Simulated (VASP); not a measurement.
# Sr3SbP (Pm-3m) in VASP: notebook

Aim: see how the results for Sr3SbP move with the level of theory and the settings. Levels: PBEsol, LDA. Tasks: single point.

All numbers are computed with VASP 6.6.1; they aren't measurements. Logs are shortened: lines on timing, memory, paths and dates and some standing lists are left out, and cuts for length are marked.

### Step 1. The cell of the first run

The structure is cubic, space group Pm-3m (No. 221). Conventional cell: a = 5.740 Å, b = 5.740 Å, c = 5.740 Å, α = 90.00°, β = 90.00°, γ = 90.00°. Sr (site symmetry 4/mmm) has 2 P at 2.87 Å within 3.8 Å. Within 5.3 Å of Sb (site symmetry m-3m) lie 12 Sr at 4.06 Å and 8 P at 4.97 Å. Within 3.8 Å of P (site symmetry m-3m) lie 6 Sr at 2.87 Å.

### Step 2. Single point, PBEsol

File INCAR:

```
SYSTEM = Sr3SbP
PREC = Accurate
ENCUT = 500
EDIFF = 1E-6
ISMEAR = 0
SIGMA = 0.01
LREAL = .False.
LASPH = .True.
NELM = 120
ALGO = Normal
ISIF = 2
LWAVE = .False.
LCHARG = .False.
GGA = PS
NBANDS = 28
GGA_COMPAT = .False.
```

File KPOINTS:

```
regular mesh
0
Gamma
  4 4 4
  0 0 0
```

File POSCAR:

```
Sr3SbP
1.0
    5.7400000000      0.0000000000      0.0000000000
    0.0000000000      5.7400000000      0.0000000000
    0.0000000000      0.0000000000      5.7400000000
Sr Sb P
3 1 1
Direct
    0.0000000000      0.5000000000      0.5000000000
    0.5000000000      0.0000000000      0.5000000000
    0.5000000000      0.5000000000      0.0000000000
    0.0000000000      0.0000000000      0.0000000000
    0.5000000000      0.5000000000      0.5000000000
```

Potentials or basis: VASP PAW PBE potentials, release 64 (Sr_sv, Sb, P).

Launch:

```bash
cat potpaw_PBE.64/Sr_sv/POTCAR potpaw_PBE.64/Sb/POTCAR potpaw_PBE.64/P/POTCAR > POTCAR
mpirun -np 1 vasp_std > vasp.out
```

OUTCAR:

```text
SYSTEM = Sr3SbP
   PREC = Accurate
   ENCUT = 500
   EDIFF = 1E-6
   ISMEAR = 0
   LREAL = .False.
   LASPH = .True.
   NELM = 120
   ISIF = 2
   GGA = PS

 ion  position               nearest neighbor table
   1  0.000  0.500  0.500-   5 2.87   5 2.87   4 4.06   2 4.06   3 4.06   4 4.06   2 4.06   4 4.06
                             4 4.06   2 4.06   3 4.06   3 4.06   3 4.06   2 4.06
   2  0.500  0.000  0.500-   5 2.87   5 2.87   4 4.06   1 4.06   3 4.06   4 4.06   1 4.06   3 4.06
                             3 4.06   3 4.06   1 4.06   4 4.06   4 4.06   1 4.06
   3  0.500  0.500  0.000-   5 2.87   5 2.87   4 4.06   1 4.06   1 4.06   2 4.06   2 4.06   2 4.06
                             4 4.06   2 4.06   1 4.06   4 4.06   1 4.06   4 4.06
   4  0.000  0.000  0.000-   1 4.06   2 4.06   3 4.06   1 4.06   2 4.06   1 4.06   3 4.06   1 4.06
                             2 4.06   3 4.06   2 4.06   3 4.06
   5  0.500  0.500  0.500-   1 2.87   2 2.87   3 2.87   3 2.87   2 2.87   1 2.87

  LATTYP: Found a simple cubic cell.
 ALAT       =     5.7400000000

  Lattice vectors:

 A1 = (   5.7400000000,   0.0000000000,   0.0000000000)
 A2 = (   0.0000000000,   5.7400000000,   0.0000000000)
 A3 = (   0.0000000000,   0.0000000000,   5.7400000000)

Analysis of symmetry for initial positions (statically):
=====================================================================
 Subroutine PRICEL returns:
 Original cell was already a primitive cell.

 Routine SETGRP: Setting up the symmetry group for a
 simple cubic supercell.

 Subroutine GETGRP returns: Found 48 space group operations
 (whereof 48 operations were pure point group operations)
 out of a pool of 48 trial point group operations.

The static configuration has the point symmetry O_h .

Analysis of symmetry for dynamics (positions and initial velocities):
=====================================================================
 Subroutine PRICEL returns:
 Original cell was already a primitive cell.

 Routine SETGRP: Setting up the symmetry group for a
 simple cubic supercell.

 Subroutine GETGRP returns: Found 48 space group operations
 (whereof 48 operations were pure point group operations)
 out of a pool of 48 trial point group operations.

The dynamic configuration has the point symmetry O_h .

 Subroutine INISYM returns: Found 48 space group operations
 (whereof 48 operations are pure point group operations),
 and found     1 'primitive' translations

----------------------------------------------------------------------------------------

                                     Primitive cell

  volume of cell :     189.1192

  direct lattice vectors                    reciprocal lattice vectors
     5.740000000  0.000000000  0.000000000     0.174216028  0.000000000  0.000000000
     0.000000000  5.740000000  0.000000000     0.000000000  0.174216028  0.000000000
     0.000000000  0.000000000  5.740000000     0.000000000  0.000000000  0.174216028

  length of vectors
     5.740000000  5.740000000  5.740000000     0.174216028  0.174216028  0.174216028

  position of ions in fractional coordinates (direct lattice)
     0.000000000  0.500000000  0.500000000
     0.500000000  0.000000000  0.500000000
     0.500000000  0.500000000  0.000000000
     0.000000000  0.000000000  0.000000000
     0.500000000  0.500000000  0.500000000

  ion indices of the primitive-cell ions
   primitive index   ion index
                 1           1
                 2           2
                 3           3
                 4           4
                 5           5

----------------------------------------------------------------------------------------

 KPOINTS: regular mesh

Automatic generation of k-mesh.
 Grid dimensions read from file:
 generate k-points for:    4    4    4

 Generating k-lattice:

  Cartesian coordinates                     Fractional coordinates (reciprocal lattice)
     0.043554007  0.000000000  0.000000000     0.250000000  0.000000000  0.000000000
     0.000000000  0.043554007  0.000000000     0.000000000  0.250000000  0.000000000
     0.000000000  0.000000000  0.043554007     0.000000000  0.000000000  0.250000000

  Length of vectors
     0.043554007  0.043554007  0.043554007

  Shift w.r.t. Gamma in fractional coordinates (k-lattice)
     0.000000000  0.000000000  0.000000000

 Subroutine IBZKPT returns following result:
 ===========================================

 Found     10 irreducible k-points:

 Following reciprocal coordinates:
            Coordinates               Weight
  0.000000  0.000000  0.000000      1.000000
  0.250000  0.000000  0.000000      6.000000
  0.500000  0.000000  0.000000      3.000000
  0.250000  0.250000  0.000000     12.000000
  0.500000  0.250000  0.000000     12.000000
  0.500000  0.500000  0.000000      3.000000
  0.250000  0.250000  0.250000      8.000000
  0.500000  0.250000  0.250000     12.000000
  0.500000  0.500000  0.250000      6.000000
  0.500000  0.500000  0.500000      1.000000
   k-points           NKPTS =     10   k-points in BZ     NKDIM =     10   number of bands    NBANDS=     28
   number of dos      NEDOS =    301   number of ions     NIONS =      5
   total plane-waves  NPLWV =  74088
   dimension x,y,z NGX =    42 NGY =   42 NGZ =   42
   dimension x,y,z NGXF=    84 NGYF=   84 NGZF=   84
   ions per type =               3   1   1
   NGX,Y,Z   is equivalent  to a cutoff of  12.16, 12.16, 12.16 a.u.
   NGXF,Y,Z  is equivalent  to a cutoff of  24.33, 24.33, 24.33 a.u.
 SYSTEM =  Sr3SbP
   PREC   = accura    normal or accurate (medium, high low for compatibility)
   ISTART =      0    job   : 0-new  1-cont  2-samecut
   ICHARG =      2    charge: 1-file 2-atom 10-const
   ISPIN  =      1    spin polarized calculation?
   LNONCOLLINEAR =      F non collinear calculations
   LSORBIT =      F    spin-orbit coupling
   LASPH  =      T    aspherical Exc in radial PAW
   ENCUT  =  500.0 eV  36.75 Ry    6.06 a.u.  10.47 10.47 10.47*2*pi/ulx,y,z
   NELM   =    120;   NELMIN=  2; NELMDL= -5     # of ELM steps
   EDIFF  = 0.1E-05   stopping-criterion for ELM
   LREAL  =      F    real-space projection
   EDIFFG = 0.1E-04   stopping-criterion for IOM
   NSW    =      0    number of steps for IOM
   IBRION =     -1    ionic relax: 0-MD 1-quasi-New 2-CG
   NFREE  =      0    steps in history (QN), initial steepest desc. (CG)
   ISIF   =      2    stress and relaxation
   ISYM   =      2    0-nonsym 1-usesym 2-fastsym
   POTIM  = 0.5000    time-step for ionic-motion
   TEBEG  =    0.0;   TEEND  =   0.0 temperature during run
   PSTRESS=    0.0 pullay stress
   NELECT =      40.0000    total number of electrons
   NUPDOWN=      -1.0000    fix difference up-down
   EMIN   =  10.00;   EMAX   =-10.00  energy-range for DOS
   EFERMI =   0.00;   METHOD = LEGACY
   ISMEAR =     0;   SIGMA  =   0.01  broadening in eV -4-tet -1-fermi 0-gaus
   EFERMI_NEDOS =   21; number of points for ismear=-14 and -15
   IALGO  =     38    algorithm
   IMIX   =      4    mixing-type and parameters
     AMIX     =   0.40;   BMIX     =  1.00
     AMIX_MAG =   1.60;   BMIX_MAG =  1.00
  volume/ion in A,a.u.               =      37.82       255.25
  Fermi-wavevector in a.u.,A,eV,Ry     =   0.975400  1.843240 12.944664  0.951406
  Thomas-Fermi vector in A             =   2.105937
   LORBIT       =      0    0 simple, 1 ext, 2 COOP (PROOUT), +10 PAW based schemes
   GGA     = PS    functional components
   LHFCALC =     F    Hartree Fock is set to
   AEXX    =    0.0000 exact exchange contribution
   IVDW    =     0    specifies the selected vdW correction
   LEPSILON=     F    determine dielectric tensor
   LRPA    =     F    only Hartree local field effects (RPA)
 non-spin polarized calculation
 Gauss-broadening in eV      SIGMA  =   0.01
  energy-cutoff  :      500.00
  volume of cell :      189.12
 maximum number of plane-waves:      4828
 NGX is ok and might be reduce to    42
   NGX = 21   NGY = 21   NGZ = 21

 number of electron      39.9999998 magnetization

 Free energy of the ion-electron system (eV)
  ---------------------------------------------------
  ext. energy  EPLUGINS =         0.00000000
  ---------------------------------------------------
  free energy    TOTEN  =       -20.39777822 eV

  energy without entropy =      -20.39777822  energy(sigma->0) =      -20.39777822

 E-fermi :   2.5592     XC(G=0):  -8.3026

 val. band max:        2.4851062340   @ k =   0.0000   0.0000   0.0000
 cond. band min:       2.7292615002   @ k =   0.0000   0.0000   0.0000
 fundamental gap:      0.2441552662
 Fermi energy:         2.5592447148

 k-point     1 :       0.0000    0.0000    0.0000
  band No.  band energies     occupation
      1     -33.0170      2.00000
      2     -32.9856      2.00000
      3     -32.9856      2.00000
      4     -15.1935      2.00000
      5     -15.1935      2.00000
      6     -15.1935      2.00000
[... 20 lines left out ...]
     27       6.4134      0.00000
     28       6.4138      0.00000

 k-point     2 :       0.2500    0.0000    0.0000
  band No.  band energies     occupation
      1     -33.0130      2.00000
      2     -32.9896      2.00000
      3     -32.9856      2.00000
      4     -15.1737      2.00000
      5     -15.1737      2.00000
      6     -15.1682      2.00000
[... 20 lines left out ...]
     27       5.9844      0.00000
     28       6.7310      0.00000

 k-point     3 :       0.5000    0.0000    0.0000
  band No.  band energies     occupation
      1     -33.0066      2.00000
      2     -32.9959      2.00000
      3     -32.9856      2.00000
      4     -15.1459      2.00000
      5     -15.1459      2.00000
      6     -15.1155      2.00000
[... 182 lines left out ...]
      3     -32.9958      2.00000
      4     -15.3059      2.00000
      5     -15.1887      2.00000
      6     -15.1592      2.00000
[... 20 lines left out ...]
     27       5.8635      0.00000
     28       6.3765      0.00000

 k-point    10 :       0.5000    0.5000    0.5000
  band No.  band energies     occupation
      1     -32.9958      2.00000
      2     -32.9958      2.00000
      3     -32.9958      2.00000
      4     -15.3680      2.00000
      5     -15.1879      2.00000
      6     -15.1879      2.00000
[... 20 lines left out ...]
     27       5.6011      0.00000
     28       6.9750      0.00000

------------------------ aborting loop because EDIFF is reached ----------------------------------------

  FORCE on cell =-STRESS in cart. coord.  units (eV):
  Direction    XX          YY          ZZ          XY          YZ          ZX
  --------------------------------------------------------------------------------------
  -------------------------------------------------------------------------------------
  Total       -1.4498284     -1.4498284     -1.4498284      0.0000000      0.0000000      0.0000000
  in kB      -12.2826340    -12.2826340    -12.2826340      0.0000000      0.0000000      0.0000000
  external PRESSURE =     -12.2826340 kB  Pullay stress =       0.0000000 kB

 VOLUME and BASIS-vectors are now :
 -----------------------------------------------------------------------------
  energy-cutoff  :      500.00
  volume of cell :      189.12
      direct lattice vectors                 reciprocal lattice vectors
     5.740000000  0.000000000  0.000000000     0.174216028  0.000000000  0.000000000
     0.000000000  5.740000000  0.000000000     0.000000000  0.174216028  0.000000000
     0.000000000  0.000000000  5.740000000     0.000000000  0.000000000  0.174216028

 POSITION                                       TOTAL-FORCE (eV/Angst)
 -----------------------------------------------------------------------------------
      0.00000      2.87000      2.87000         0.000000      0.000000      0.000000
      2.87000      0.00000      2.87000         0.000000      0.000000      0.000000
      2.87000      2.87000      0.00000         0.000000      0.000000      0.000000
      0.00000      0.00000      0.00000         0.000000      0.000000      0.000000
      2.87000      2.87000      2.87000         0.000000      0.000000      0.000000
 -----------------------------------------------------------------------------------
    total drift:                                0.000000     -0.000000      0.000000

  FREE ENERGIE OF THE ION-ELECTRON SYSTEM (eV)
  ---------------------------------------------------
  free  energy   TOTEN  =       -20.3977782195 eV

  energy  without entropy=      -20.3977782195  energy(sigma->0) =      -20.39777822
```

Run time: 63 s. Hardware: 1 thread of Intel Xeon 8481C, shared host; peak memory 0.27 GiB.

Results:

* Free energy: -20.3978 eV
* Pressure: -1.2 GPa
* Band gap on the k mesh: 0.24 eV

Caveat: semilocal functionals underestimate gaps, and a narrow one can read as zero; the PAW data sets were made with another functional, which shifts forces and pressure a little; spin-orbit coupling is left out, which moves the levels of the heavy elements.

### Step 3. Single point, LDA

File INCAR:

```
PREC     = Accurate       # precision mode
ENCUT    = 500            # plane-wave cutoff, eV
EDIFF    = 1E-6           # SCF threshold, eV
ISMEAR   = 0              # smearing method
SIGMA    = 0.01           # smearing width, eV
LREAL    = F              # projectors in reciprocal space
LASPH    = T              # aspherical terms in the spheres
NELM     = 120            # most SCF steps
ALGO     = Normal         # electronic algorithm
ISIF     = 2              # what is computed and relaxed
LWAVE    = F              # write WAVECAR
LCHARG   = F              # write CHGCAR
GGA      = CA             # functional
NBANDS   = 28             # bands
GGA_COMPAT= F
```

File KPOINTS:

```
Automatic mesh
0
Gamma
  4 4 4
```

POSCAR is that of step 2.

Potentials or basis: VASP PAW LDA potentials, release 64 (Sr_sv, Sb, P).

Launch:

```bash
cat potpaw_LDA.64/Sr_sv/POTCAR potpaw_LDA.64/Sb/POTCAR potpaw_LDA.64/P/POTCAR > POTCAR
mpirun -np 1 vasp_std > vasp.out
```

OUTCAR:

```text
PREC = Accurate
   ENCUT = 500
   EDIFF = 1E-6
   ISMEAR = 0
   LREAL = F
   LASPH = T
   NELM = 120
   ISIF = 2
   GGA = CA

 ion  position               nearest neighbor table
   1  0.000  0.500  0.500-   5 2.87   5 2.87   4 4.06   2 4.06   3 4.06   4 4.06   2 4.06   4 4.06
                             4 4.06   2 4.06   3 4.06   3 4.06   3 4.06   2 4.06
   2  0.500  0.000  0.500-   5 2.87   5 2.87   4 4.06   1 4.06   3 4.06   4 4.06   1 4.06   3 4.06
                             3 4.06   3 4.06   1 4.06   4 4.06   4 4.06   1 4.06
[... 503 lines left out ...]
  -------------------------------------------------------------------------------------
  Total       -2.7404640     -2.7404640     -2.7404640     -0.0000000      0.0000000     -0.0000000
  in kB      -23.2166204    -23.2166204    -23.2166204     -0.0000000      0.0000000     -0.0000000
  external PRESSURE =     -23.2166204 kB  Pullay stress =       0.0000000 kB

 VOLUME and BASIS-vectors are now :
 -----------------------------------------------------------------------------
  energy-cutoff  :      500.00
  volume of cell :      189.12
      direct lattice vectors                 reciprocal lattice vectors
     5.740000000  0.000000000  0.000000000     0.174216028  0.000000000  0.000000000
     0.000000000  5.740000000  0.000000000     0.000000000  0.174216028  0.000000000
     0.000000000  0.000000000  5.740000000     0.000000000  0.000000000  0.174216028

 POSITION                                       TOTAL-FORCE (eV/Angst)
 -----------------------------------------------------------------------------------
      0.00000      2.87000      2.87000         0.000000      0.000000      0.000000
      2.87000      0.00000      2.87000         0.000000      0.000000      0.000000
      2.87000      2.87000      0.00000         0.000000      0.000000      0.000000
      0.00000      0.00000      0.00000         0.000000      0.000000      0.000000
      2.87000      2.87000      2.87000         0.000000      0.000000      0.000000
 -----------------------------------------------------------------------------------
    total drift:                                0.000000     -0.000000      0.000000

  FREE ENERGIE OF THE ION-ELECTRON SYSTEM (eV)
  ---------------------------------------------------
  free  energy   TOTEN  =       -21.1293888117 eV

  energy  without entropy=      -21.1293888117  energy(sigma->0) =      -21.12938881
```

OSZICAR:

```text
N       E                     dE             d eps       ncg     rms          rms(c)
DAV:   1     0.242141047099E+03    0.24214E+03   -0.17222E+04   560   0.118E+03
DAV:   2    -0.741845891076E+00   -0.24288E+03   -0.23608E+03   684   0.279E+02
DAV:   3    -0.217666269732E+02   -0.21025E+02   -0.20929E+02   836   0.650E+01
DAV:   4    -0.230507024191E+02   -0.12841E+01   -0.12806E+01   856   0.156E+01
DAV:   5    -0.231067745050E+02   -0.56072E-01   -0.56068E-01   844   0.269E+00    0.290E+01
DAV:   6    -0.213370229528E+02    0.17698E+01   -0.42617E+00   624   0.579E+00    0.213E+01
DAV:   7    -0.212044687220E+02    0.13255E+00   -0.29537E+00   744   0.584E+00    0.257E+00
DAV:   8    -0.211294201158E+02    0.75049E-01   -0.11333E+00   692   0.280E+00    0.876E-01
DAV:   9    -0.211302829793E+02   -0.86286E-03   -0.72883E-02   728   0.855E-01    0.371E-01
DAV:  10    -0.211294926386E+02    0.79034E-03   -0.14681E-02   760   0.294E-01    0.297E-01
DAV:  11    -0.211294671724E+02    0.25466E-04   -0.22766E-03   672   0.203E-01    0.839E-02
DAV:  12    -0.211293861262E+02    0.81046E-04   -0.56779E-04   784   0.695E-02    0.304E-02
DAV:  13    -0.211293886849E+02   -0.25587E-05   -0.55728E-05   856   0.289E-02    0.152E-02
DAV:  14    -0.211293888117E+02   -0.12680E-06   -0.24524E-06   660   0.680E-03
   1 F= -.21129389E+02 E0= -.21129389E+02  d E =-.157929E-33
```

It took 57 s on 1 thread of Intel Xeon 8481C, shared host; peak memory 0.24 GiB.

What came out:

```yaml
Free_energy: -21.1294 eV
Pressure: -2.3 GPa
Band_gap_on_the_k_mesh: 0.17 eV
```

Levels at points of the mesh, in eV from the valence-band top:
```csv
k point,band 18,band 19,band 20,band 21,band 22,band 23
"(0.00, 0.00, 0.00)",0.00,0.00,0.00,0.17,0.62,0.62
"(0.50, 0.00, 0.00)",-1.14,-0.80,-0.80,1.31,1.42,1.61
"(0.50, 0.50, 0.00)",-1.14,-1.14,-0.86,1.69,1.97,1.97
"(0.50, 0.50, 0.50)",-1.16,-1.16,-1.16,1.87,1.87,1.87
```

Caveat: semilocal functionals underestimate gaps, and a narrow one can read as zero; spin-orbit coupling is left out, which moves the levels of the heavy elements.
